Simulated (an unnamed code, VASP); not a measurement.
# Cross-check of Al2O3 between VASP and the unnamed code

Aim: how closely do two programs agree when they are given the same cell, functional and k mesh? The cell is taken from a series of runs on this material, whose earlier steps may have relaxed, scaled, displaced or heated it; both programs get it as it stands.

Calculated with the unnamed code; plane waves, with VASP 6.6.1 beside it; PBEsol.

## 1. Set-up

It takes space group P-3m1 (No. 164, trigonal). The conventional cell has a = 3.017 Å, b = 3.017 Å, c = 7.575 Å, α = 90.00°, β = 90.00°, γ = 120.00°. Al has 4 O at 1.68 to 1.84 Å nearest. Nearest to O lie 3 Al at 1.84 Å. Nearest to O lie 2 Al at 1.68 Å. Farther neighbours and most contacts between anions are not listed.

Coordinates:

```xyz
5
Lattice="3.0175 0.0000 0.0000 -1.5087 2.6132 0.0000 0.0000 0.0000 7.5746" Properties=species:S:1:pos:R:3 pbc="T T T"
Al    0.0000    0.0000    2.1054
Al    0.0000    0.0000    5.4693
O     0.0000    1.7421    1.5108
O     1.5087    0.8711    6.0638
O     0.0000    0.0000    3.7873
```

## 2. VASP: relaxation of cell and atoms, PBEsol

The relaxed volume is the usual yardstick between codes: in a stiff, nearly cubic crystal its relative difference is about their pressure difference at one cell divided by the bulk modulus.

Lines of VASP's logs that name or quote its potential files are left out.

INCAR reads:

```
SYSTEM = Al2O3
PREC = Accurate
ENCUT = 600
EDIFF = 1E-07
NELM = 120
ISMEAR = 0
SIGMA = 0.02
LREAL = .FALSE.
ALGO = Normal
GGA = PS
NBANDS = 18
LORBIT = 11
LWAVE = .FALSE.
LCHARG = .FALSE.
ISIF = 3
IBRION = 2
NSW = 80
EDIFFG = -0.005
LASPH = .TRUE.
GGA_COMPAT = .FALSE.
NELMIN = 4
EFERMI = MIDGAP
KPAR = 2
```

POSCAR reads:

```
Al2O3
1.0
    3.0174830000      0.0000000000      0.0000000000
   -1.5087410000      2.6132170000      0.0000000000
    0.0000000000      0.0000000000      7.5746360000
Al O
2 3
Direct
    0.0000000000      0.0000000000      0.2779510461
    0.0000000000      0.0000000000      0.7220489539
    0.3333330953      0.6666664116      0.1994539408
    0.6666663820      0.3333332058      0.8005460592
    0.0000000000      0.0000000000      0.5000000000
```

KPOINTS reads:

```
Automatic mesh
0
Gamma
9 9 4
0 0 0
```

PAW data sets: Al and O (PBE family, release 64).

Run with:

```sh
$ mpirun -np 2 vasp_std
```

Numbers of over 12 decimals in the logs are rounded to 6 here.

The log of the run:

```text
[banner, memory and clock lines left out]
running    2 mpi-ranks, on    1 nodes
 distrk:  each k-point on    1 cores,    2 groups
 distr:  one band on    1 cores,    1 groups

 POSCAR found type information on POSCAR AlO
 POSCAR found :  2 types and       5 ions
|                                                                             |
|               ----> ADVICE to this user running VASP <----                  |
|                                                                             |
|     You enforced a specific xc type in the INCAR file but a different       |
|     [... a line on the potential file left out ...]
|     I HOPE YOU KNOW WHAT YOU ARE DOING!                                     |
|                                                                             |

 LDA part: xc-table for (Slater+PW92), standard interpolation
 POSCAR, INCAR and KPOINTS ok, starting setup
 FFT: planning ... GRIDC
 FFT: planning ... GRID_SOFT
 FFT: planning ... GRID
 WAVECAR not read
 entering main loop
       N       E                     dE             d eps       ncg     rms          rms(c)
DAV:   1     0.119868070144E+03    0.11987E+03   -0.13576E+04  1548   0.136E+03
DAV:   2    -0.349135004198E+02   -0.15478E+03   -0.15001E+03  1878   0.269E+02
DAV:   3    -0.427778274181E+02   -0.78643E+01   -0.78435E+01  2010   0.665E+01
DAV:   4    -0.428383199551E+02   -0.60493E-01   -0.60475E-01  2038   0.629E+00
DAV:   5    -0.428390071177E+02   -0.68716E-03   -0.68714E-03  2086   0.634E-01    0.131E+01
DAV:   6    -0.379243480892E+02    0.49147E+01   -0.18975E+01  1722   0.305E+01    0.518E+00
DAV:   7    -0.378199202963E+02    0.10443E+00   -0.50631E-01  2080   0.563E+00    0.268E+00
DAV:   8    -0.377453301334E+02    0.74590E-01   -0.10983E-01  2022   0.307E+00    0.827E-01
DAV:   9    -0.377354159291E+02    0.99142E-02   -0.42806E-02  2126   0.190E+00    0.247E-01
DAV:  10    -0.377364416075E+02   -0.10257E-02   -0.53412E-03  1832   0.576E-01    0.170E-01
DAV:  11    -0.377367186685E+02   -0.27706E-03   -0.12981E-03  1734   0.244E-01    0.379E-02
DAV:  12    -0.377366976868E+02    0.20982E-04   -0.15270E-04  2146   0.107E-01    0.111E-02
DAV:  13    -0.377367037279E+02   -0.60411E-05   -0.32960E-05  1778   0.474E-02    0.708E-03
DAV:  14    -0.377367042869E+02   -0.55898E-06   -0.23315E-06  1986   0.128E-02    0.239E-03
DAV:  15    -0.377367043506E+02   -0.63660E-07   -0.28986E-07  1896   0.398E-03
   1 F= -.37736704E+02 E0= -.37736704E+02  d E =-.377367E+02
[... from here on, the cycles between the ionic steps are left out ...]
   2 F= -.37740622E+02 E0= -.37740622E+02  d E =-.391791E-02
   3 F= -.37753334E+02 E0= -.37753334E+02  d E =-.166300E-01
  14 F= -.37754900E+02 E0= -.37754900E+02  d E =-.100236E-04
  15 F= -.37754929E+02 E0= -.37754929E+02  d E =-.391227E-04
  16 F= -.37754983E+02 E0= -.37754983E+02  d E =-.937757E-04
  17 F= -.37755079E+02 E0= -.37755079E+02  d E =-.189002E-03
  18 F= -.37755215E+02 E0= -.37755215E+02  d E =-.325754E-03
  19 F= -.37755286E+02 E0= -.37755286E+02  d E =-.396545E-03
  20 F= -.37755293E+02 E0= -.37755293E+02  d E =-.403067E-03
  21 F= -.37755342E+02 E0= -.37755342E+02  d E =-.496130E-04
  22 F= -.37755372E+02 E0= -.37755372E+02  d E =-.791990E-04
  23 F= -.37755357E+02 E0= -.37755357E+02  d E =-.643890E-04
 curvature:  13.21 expect dE= 0.147E-02 dE for cont linesearch  0.859E-04
 ZBRENT: bracketing found
 ZBRENT: interpolating
 opt :   0.3933  next Energy=   -37.755377 (dE=-0.841E-04)
 bond charge predicted
       N       E                     dE             d eps       ncg     rms          rms(c)
DAV:   1    -0.377556280449E+02   -0.27082E-03   -0.37125E-02  1548   0.152E+00    0.126E-01
DAV:   2    -0.377553954295E+02    0.23262E-03   -0.15010E-03  1658   0.298E-01    0.262E-02
DAV:   3    -0.377553831334E+02    0.12296E-04   -0.32779E-05  1710   0.475E-02    0.126E-02
DAV:   4    -0.377553777560E+02    0.53774E-05   -0.12464E-05  1846   0.281E-02    0.353E-03
DAV:   5    -0.377553777478E+02    0.82014E-08   -0.15524E-06  1994   0.992E-03    0.157E-03
DAV:   6    -0.377553778318E+02   -0.83988E-07   -0.82788E-08  1026   0.263E-03
  24 F= -.37755378E+02 E0= -.37755378E+02  d E =-.850935E-04
 curvature:  -0.75 expect dE=-0.328E-05 dE for cont linesearch -0.172E-07
 trial: gam=-0.02178 g(F)=  0.150E-05 g(S)=  0.287E-05 ort = 0.125E-04 (trialstep = 0.192E+00)
 search vector abs. value=  0.705E-05
 reached required accuracy - stopping structural energy minimisation
```

OUTCAR, selected parts (step 2):

```text
ion  position               nearest neighbor table
   1  0.000  0.000  0.278-   5 1.68   3 1.84   3 1.84   3 1.84   2 3.36
   2  0.000  0.000  0.722-   5 1.68   4 1.84   4 1.84   4 1.84   1 3.36
   3  0.333  0.667  0.199-   1 1.84   1 1.84   1 1.84
   4  0.667  0.333  0.801-   2 1.84   2 1.84   2 1.84
   5  0.000  0.000  0.500-   1 1.68   2 1.68

  LATTYP: Found a hexagonal cell.
 ALAT       =     3.0174830000
 C/A-ratio  =     2.5102497678

 Subroutine GETGRP returns: Found 12 space group operations
 (whereof 12 operations were pure point group operations)

The static configuration has the point symmetry D_3d.

 Found     43 irreducible k-points:

   k-points           NKPTS =     43   k-points in BZ     NKDIM =     43   number of bands    NBANDS=     18

   dimension x,y,z NGX =    24 NGY =   24 NGZ =   64
   dimension x,y,z NGXF=    48 NGYF=   48 NGZF=  128

   ENCUT  =  600.0 eV  44.10 Ry    6.64 a.u.   6.03  6.03 15.13*2*pi/ulx,y,z

   NELECT =      24.0000    total number of electrons

 k-points in reciprocal lattice and weights: Automatic mesh
   0.00000000  0.00000000  0.00000000       0.003
   0.11111111 -0.00000000  0.00000000       0.019
   0.22222222  0.00000000  0.00000000       0.019
   0.33333333  0.00000000  0.00000000       0.019
   0.44444444  0.00000000  0.00000000       0.019
   0.11111111  0.11111111  0.00000000       0.019
   0.22222222  0.11111111  0.00000000       0.037
   0.33333333  0.11111111  0.00000000       0.037
   0.44444444  0.11111111  0.00000000       0.019
[...]
0.33333333  0.22222222  0.50000000       0.037
   0.33333333  0.33333333  0.50000000       0.006

 average (electrostatic) potential at core
       1 -74.8796       2 -74.8796       3 -71.4535       4 -71.4535       5 -69.0908

 E-fermi :   4.9543

 k-point     1 :       0.0000    0.0000    0.0000
  band No.  band energies     occupation
    ...
      8      -0.0158      2.00000
      9      -0.0158      2.00000
     10       1.2910      2.00000
     11       3.7858      2.00000
     12       3.7858      2.00000
     13       6.1228      0.00000
     14       8.0754      0.00000
     15      11.0136      0.00000
     16      13.9326      0.00000
     17      14.2167      0.00000
    ...

 k-point     2 :       0.1111   -0.0000    0.0000
  band No.  band energies     occupation
    ...
      8      -0.1170      2.00000
      9      -0.0867      2.00000
     10       1.3259      2.00000
     11       3.3776      2.00000
     12       3.7234      2.00000
     13       6.8115      0.00000
     14       8.5289      0.00000
     15      11.0372      0.00000
     16      13.5954      0.00000
     17      14.2652      0.00000
    ...

 k-point     3 :       0.2222    0.0000    0.0000
  band No.  band energies     occupation
    ...
      8      -0.3289      2.00000
      9      -0.2726      2.00000
     10       1.2841      2.00000
     11       2.6439      2.00000
     12       3.5681      2.00000
     13       8.1548      0.00000
     14       9.2438      0.00000
     15      10.9734      0.00000
     16      12.6781      0.00000
     17      14.3978      0.00000
    ...

  Total       -0.0052247     -0.0052247     -0.0155978     -0.0000000      0.0000000     -0.0000000
  in kB       -0.1406601     -0.1406601     -0.4199246     -0.0000000      0.0000000     -0.0000000
  external PRESSURE =      -0.2337483 kB  Pullay stress =       0.0000000 kB

  energy-cutoff  :      600.00
  volume of cell :       59.51
      direct lattice vectors                 reciprocal lattice vectors
     2.988492843 -0.000000006 -0.000000000     0.334616830  0.193191048 -0.000000000
    -1.494245931  2.588110788 -0.000000000     0.000000001  0.386382224  0.000000000
     0.000000000 -0.000000000  7.694276142     0.000000000  0.000000000  0.129966742

 POSITION                                       TOTAL-FORCE (eV/Angst)
 -----------------------------------------------------------------------------------
      0.00000     -0.00000      2.17358         0.000000     -0.000000      0.003543
      0.00000     -0.00000      5.52070        -0.000000      0.000000     -0.003543
     -0.00000      1.72541      1.58014         0.000000     -0.000000      0.001740
      1.49425      0.86270      6.11413        -0.000000      0.000000     -0.001740
      0.00000     -0.00000      3.84714        -0.000000     -0.000000      0.000000
 -----------------------------------------------------------------------------------
    total drift:                                0.001210      0.001209      0.000000

  FREE ENERGIE OF THE ION-ELECTRON SYSTEM (eV)
  ---------------------------------------------------
  free  energy   TOTEN  =       -37.7553778318 eV

  energy  without entropy=      -37.7553778318  energy(sigma->0) =      -37.75537783

 reached required accuracy - stopping structural energy minimisation

 total charge
# of ion       s       p       d       tot
------------------------------------------
    1        0.350   0.446   0.000   0.796
    2        0.350   0.446   0.000   0.796
    3        1.538   3.590   0.000   5.128
    4        1.538   3.590   0.000   5.128
    5        1.545   3.619   0.000   5.164
--------------------------------------------------
tot          5.320  11.692   0.000  17.013

[... 3 further parts left out ...]
```

CONTCAR:

```
Al2O3
   1.00000000000000
     2.9884928426370512   -0.0000000055393976   -0.0000000000000001
    -1.4942459309194842    2.5881107881183594   -0.0000000000000001
     0.0000000000000003   -0.0000000000000002    7.6942761417246768
  Al              O
     2     3
Direct
     0.0000000000000000    0.0000000000000000    0.2824929904586631
     0.0000000000000000    0.0000000000000000    0.7175070095413369
     0.3333330952999987    0.6666664115999978    0.2053661099309018
     0.6666663820000025    0.3333332058000025    0.7946338900690982
     0.0000000000000000    0.0000000000000000    0.5000000000000000
```

## 3. The unnamed code: relaxation of cell and atoms, PBEsol

The unnamed code runs on its PAW soft_1 files.

The same cell, functional, mesh and smearing now go to the unnamed code.

input.yaml reads:

```yaml
crystal:
  lattice:
    - [3.017482544, 0.0, 0.0]
    - [-1.508741272, 2.6132165386, 0.0]
    - [0.0, 0.0, 7.5746360022]
  atoms:
    - { symbol: Al, position: [0.0, 0.0, 0.277951] }
    - { symbol: Al, position: [0.0, 0.0, 0.722049] }
    - { symbol: O, position: [0.33333333, 0.66666667, 0.199454] }
    - { symbol: O, position: [0.66666667, 0.33333333, 0.800546] }
    - { symbol: O, position: [0.0, 0.0, 0.5] }
kpoints:
  mp_grid: { grid: [9, 9, 4] }
hamiltonian:
  xc: pbesol
  pseudopotentials: { kind: paw, paw: { folder: soft_1 }, xc_functional: pbe }
scf:
  occupations: { method: gaussian, width: 0.02 }
output:
  forces: true
  stress: true
  eigenvalues: true
basis:
  ecutwfc: 600.0
relax:
  adjacent_minimum: "off"
  f_tol: 0.005
  max_steps: 80
  cell: { stress_tol: 0.05 }
```

Run with:

```sh
$ dft run input.yaml --threads 4 --pin off --max-ram 16384MiB --backend cpu --events-out ev --progress --plain --runs-dir out
```

The log of the run:

```text
Engine: dft, x86_64-unknown-linux-gnu
Pseudopotentials: kind: paw
Pseudopotential: Al, paw, valence charge 3, recommended cutoff 420 eV (normal), soft_1/Al.paw
Pseudopotential: O, paw, valence charge 6, recommended cutoff 420 eV (normal), soft_1/O.paw
Functional definition: PBEsol
  exchange = pbesol_x
  correlation = pbesol_c
Crystal: 5 atoms, lattice volume = 59.729 Å³
Basis set: ecut = 600 eV, 1975 PW (Γ), exchange–correlation on 50×50×128 points (8 copies of the dense FFT grid, shifted against one another)
Bands: 17, of which v1, the nominal top of the filled ones, is band 12 counted from 1 (11 counted from 0)
Symmetry: 12 space group operations
Space group: P-3m1 (ITA 164), of the structure as read, at distance tolerance 3.9e-5 Å
k-points: 43 of 324
Non-local potential: Al, projectors of the file, l = 0: 2, l = 1: 2, l = 2: 1
Non-local potential: O, projectors of the file, l = 0: 2, l = 1: 2, l = 2: 1
PAW form: soft (Blöchl's): semilocal exchange-correlation on the pseudo side does not see the compensation charge
PAW frozen core: Al, regenerated for the run's functional, and the local potential with it (the file was generated under x = pbe(κ = 0.804, μ = 0.219515), c = pbe(β = 0.066725))
PAW frozen core: O, regenerated for the run's functional, and the local potential with it (the file was generated under x = pbe(κ = 0.804, μ = 0.219515), c = pbe(β = 0.066725))
PAW one-centre angular grid: Al, 110 points (default); XC on 64 Gauss nodes
PAW one-centre angular grid: O, 110 points (default); XC on 64 Gauss nodes
Initial density: superposition of atomic densities (chi_scale 0.1, normalization cell, long waves kept (reshape's long-wave potential 0.02 eV rms))
Initial wavefunctions: pseudopotential atomic-orbital guess
Functional: x = pbesol(κ = 0.804, μ = 0.123457), c = pbesol(β = 0.046)
SCF iter   1: F=—  HF=-2740.363681 eV  |F-HF|=—  |Δ(HF+E_count)|=         —  Δρ=1.14e-1  dr2=8.56e0  ethr=3.10e-3  ⟨swp⟩=6.3  Hψ=4285  notcnv=0
preconditioner: auto → none  [insulator: Δε(μ)=5.261 eV  Ē_g=16.268 eV  σ=0.020 eV  W_gap=1.00  n_scr=4 (ndim 8)  ℏωp=23.5 eV  f_vac=0.000  D(μ)=0.00/eV (n_scr^D=0)  ε∞_Penn≈3.1]
SCF iter   2: F=—  HF=-2737.959105 eV  |F-HF|=—  |Δ(HF+E_count)|=    2.40e0  Δρ=3.23e-2  dr2=4.11e-1  ethr=3.10e-3  ⟨swp⟩=3.0  Hψ=1884  notcnv=0  defer=43
SCF iter   3: F=—  HF=-2737.874179 eV  |F-HF|=—  |Δ(HF+E_count)|=   8.49e-2  Δρ=1.18e-2  dr2=5.88e-2  ethr=1.71e-3  ⟨swp⟩=2.0  Hψ=1246  notcnv=0  defer=43
SCF iter   4: F=—  HF=-2737.870513 eV  |F-HF|=—  |Δ(HF+E_count)|=   3.67e-3  Δρ=3.02e-3  dr2=5.16e-3  ethr=2.45e-4  ⟨swp⟩=2.4  Hψ=1251  notcnv=0  defer=43
SCF iter   5: F=—  HF=-2737.869243 eV  |F-HF|=—  |Δ(HF+E_count)|=   1.27e-3  Δρ=4.83e-4  dr2=9.34e-5  ethr=2.15e-5  ⟨swp⟩=2.0  Hψ=1256  notcnv=0  defer=43
SCF iter   6: F=—  HF=-2737.869306 eV  |F-HF|=—  |Δ(HF+E_count)|=   6.23e-5  Δρ=6.08e-5  dr2=1.47e-6  ethr=3.89e-7  ⟨swp⟩=2.6  Hψ=1197  notcnv=0  defer=43
SCF iter   7: F=-2737.869306 eV  HF=-2737.869306 eV  |F-HF|=2.32e-8  |Δ(HF+E_count)|=   2.37e-7  Δρ=1.11e-5  dr2=3.60e-8  ethr=4.17e-10  ⟨swp⟩=11.3  Hψ=4287  notcnv=0
SCF 1 converged in 7 iterations: F = -2737.869306 eV  dr2 = 3.60e-8
  greatest PAW one-centre occupation: 0.859 electrons in one spin orbital (limit 2), on the O atom at site 4 (counted from 0), in its partial waves of l = 0
relax step   1: F+E_penalty+E_count = -2737.86930598 eV  Δ(F+E_penalty+E_count) = +0.000e0 eV  max|allowed force component| = 1.840e-1 eV/Å  Δτ_max = 0.0000 Å  P = -3.654 GPa  Ω = 59.729 Å³  (7 SCF iters, dr2 threshold 1.00e-7 eV, accepted)
[...]
relax step   6: F+E_penalty+E_count = -2737.89194469 eV  Δ(F+E_penalty+E_count) = -5.895e-5 eV  max|allowed force component| = 2.567e-3 eV/Å  Δτ_max = 0.0165 Å  P = +0.013 GPa  Ω = 61.769 Å³  energy of the carried Pulay correction = -1.341e-4 eV  (7 SCF iters, dr2 threshold 1.08e-8 eV, accepted)
[...]
relax step   7: F+E_penalty+E_count = -2737.89194334 eV  Δ(F+E_penalty+E_count) = +1.351e-6 eV  max|allowed force component| = 1.589e-3 eV/Å  Δτ_max = 0.0047 Å  P = +0.006 GPa  Ω = 61.907 Å³  energy of the carried Pulay correction = -1.430e-4 eV  (8 SCF iters, accepted)
[...]
relax step   8: F+E_penalty+E_count = -2737.89216173 eV  Δ(F+E_penalty+E_count) = -2.184e-4 eV  max|allowed force component| = 1.560e-3 eV/Å  Δτ_max = 0.0000 Å  P = +0.008 GPa  Ω = 61.907 Å³  stress off target by 2.39e-2 GPa  SCF on the basis re-selected at this cell (its energy is not comparable with the rows above)  (5 SCF iters)
basis re-selected at this cell: Δ(F+E_penalty+E_count) = -2.184e-4 eV, ΔP = +0.002 GPa vs the last step (what re-selecting the basis moved, of the pressure what is left beyond the Pulay correction that the steps carried, after the strain that the cell walked since its last selection, with what the two solves' SCF thresholds leave and, on support functions, any second-order correction that the steps lacked; it is no measure of the basis error at this ecutwfc). The dense FFT grid was sized anew with the basis: this SCF ran on 24×24×64 points, the steps before it on 25×25×64, so part of this shift can come from that change (see relax.cell in the input reference). [rest of the remark cut]
SCF converged after 5 iterations
Free energy (F): -2737.892162 eV
Harris-Foulkes:  -2737.892162 eV  (|F-HF|=4.36e-10)
Internal energy: -2737.892162 eV  (E = F + TS)
E sigma→0 (E₀):  -2737.892162 eV
Fermi energy:    5.667064 eV
--- Per-component energies (eV) ---
  E_band       = -71.920370
  E_kinetic    = 560.410123
  E_local      = -1475.273752  (includes V_loc(G=0)·N_el)
  E_nonlocal   = 178.763344
  E_hartree    = 568.520424
  E_xc         = -289.058758
  E_vxc        = -333.506752  (∫ρ·V_xc dr)
  E_paw        = -1386.583769  (= ΣΔE_a)
  E_vpaw       = -139.354885  (= ΣTr[D̂ρ^β])
  E_aug_tail   = 0.000594  (compensation charges beyond the density's cutoff)
  E_ewald      = -894.814509
  E_core_change = 0.144142  (= ΣΔE_core)
  E_smearing   = -0.000000  (= −TS)
  E_closure    = -0.000000  (closes the sum)
  Σ components = -2737.892162   (vs F -2737.892162, Δ=0.00e0)
--- Forces (eV/Å), atoms counted from 1 ---
  atom   1  Al     0.00000000     0.00000000    -0.00155953
  atom   2  Al     0.00000000    -0.00000000     0.00155953
  atom   3  O      0.00000000    -0.00000000    -0.00013305
  atom   4  O      0.00000000     0.00000000     0.00013305
  atom   5  O      0.00000000     0.00000000     0.00000000
  max |Σ_I F_I| component: 2.31e-17 eV/Å
--- Stress (GPa, compression-positive) ---
       -0.000064       0.000000      -0.000000
        0.000000      -0.000064       0.000000
       -0.000000       0.000000       0.023892
  P = ⅓ Tr σ = 0.0079 GPa (0.079 kbar)
--- Band table (eV; the first three rows and the last of 43) ---
  k-point 0: bands = [... 8 lower, 0.7097, 1.8919, 4.4700, 4.4700, 6.8638, 8.6604, 11.5145, 14.0435, ... 1 higher]
  k-point 1: bands = [... 8 lower, 0.7134, 1.6967, 4.4700, 4.4700, 7.1197, 8.3627, 11.8135, 13.3535, ... 1 higher]
  k-point 2: bands = [... 8 lower, 0.7150, 1.4415, 4.4699, 4.4699, 7.6808, 7.7691, 12.4840, 12.5191, ... 1 higher]
  k-point 42: bands = [... 8 lower, 0.9289, 0.9289, 2.9224, 2.9224, 11.1436, 11.1436, 12.5547, 14.4617, ... 1 higher]
--- Relaxed structure (7 steps of the walk, 7 accepted, 1 SCFs on fresh bases) ---
  F+E_penalty+E_count = -2737.89216173 eV   max|allowed force component| = 1.560e-3 eV/Å   (the final SCF, on the basis selected at the relaxed cell)
  cell:  # Å, volume = 61.9075 Å³
    - [2.988430, 0, 1.822105954214693e-17]
    - [-1.494215, 2.588056, -9.110529771073467e-18]
    - [4.573941740941862e-17, 0, 8.004354]
  atoms:
    - { symbol: Al, position: [4.2369288291153775e-18, 0, 0.291117] }
    - { symbol: Al, position: [-4.2369288291153775e-18, 0, 0.708883] }
    - { symbol: O, position: [0.333333, 0.666667, 0.216835] }
    - { symbol: O, position: [0.666667, 0.333333, 0.783165] }
    - { symbol: O, position: [0.0, 0, 0.5] }
```

The job ended after 6.4 s (4 threads of Intel Xeon Platinum 8488C (Sapphire Rapids), shared host; peak memory 0.48 GiB).

## 4. Side by side

Known differences besides the potentials themselves: the unnamed code makes its cores anew for this functional, VASP keeps those of its PBE data sets; the unnamed code adds a Pulay correction to the stress that steers its cell, VASP none. Total energies have different zeros and are not compared.

The two programs side by side:

```csv
quantity,unnamed code,VASP,difference
volume (Å³),61.91,59.51,+4.03 %
"edge a after relaxation, in the typed setting (Å)",2.988,2.989,+0.00 %
"edge c after relaxation, in the typed setting (Å)",8.004,7.694,+4.03 %
```

(Continued in part 2 of 2.)

[Lines on the potential files, build, host, timing and source positions are cut from VASP's logs without a mark.]

[Logs are printed without paths, hosts, clocks, repeated set-up lines and the standing remarks that a program may print on its own settings, such as how far it seeks lower states.]

[Hosts, paths, dates, database ids (printed as entryN), source tags and the programs' standing remarks are cut or masked in the printed files.]

[VASP runs that did not converge can be left out without a line of their own.]
